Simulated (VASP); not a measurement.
ScPb: single point with PBE

The system is ScPb.

```
Sc Pb
1.0
     0.00000    2.72346    2.72346
     2.72346    0.00000    2.72346
     2.72346    2.72346    0.00000
Sc Pb
1 1
Direct
  0.00000 0.00000 0.00000
  0.50000 0.50000 0.50000
```

The cell comes from a database or a generator and needn't be the stable form of this composition.

The cell isn't the ideal one: C replaced by Pb, lengths x 1.171, strained and moved within the space group.

```
Program                : VASP 6.6.1
Task                   : single point
Functional             : PBE
Potentials or basis    : VASP PAW PBE potentials, release 64 (Sc_sv, Pb_d)
Cutoff                 : 520 eV
k mesh                 : 14 × 14 × 14
Occupations            : gaussian, width 0.1 eV
Spin                   : no spin polarisation
Dipole correction      : no
Further INCAR settings : ALGO = Normal; EDIFF = 1e-06; NBANDS = 20
```

| Item | Value |
| --- | --- |
| Pressure | 30.3 GPa |
| Band gap on the k mesh | none (metal or under the smearing width) |

Levels at points of the mesh, in eV from the Fermi level:
```tsv
k point	band 10	band 11	band 12	band 13	band 14	band 15	band 16	band 17
(0.00, 0.00, 0.00)	-10.99	1.63	1.63	1.63	2.55	2.55	4.48	4.48
(0.50, 0.00, 0.00)	-8.25	-4.50	-0.78	-0.78	2.72	2.72	3.31	5.94
(0.50, 0.50, 0.00)	-8.45	-3.08	0.10	0.91	0.91	3.10	3.30	3.30
```

Run time: 36 s on 1 thread of Intel(R) Xeon(R) 6975P-C (Granite Rapids), on a shared host, peak memory 0.22 GiB.

Caveat: so large a pressure means that the cell lies far from this level's equilibrium, or that cutoff or potentials fall short. Spin-orbit coupling is left out, which matters for the levels of Pb.
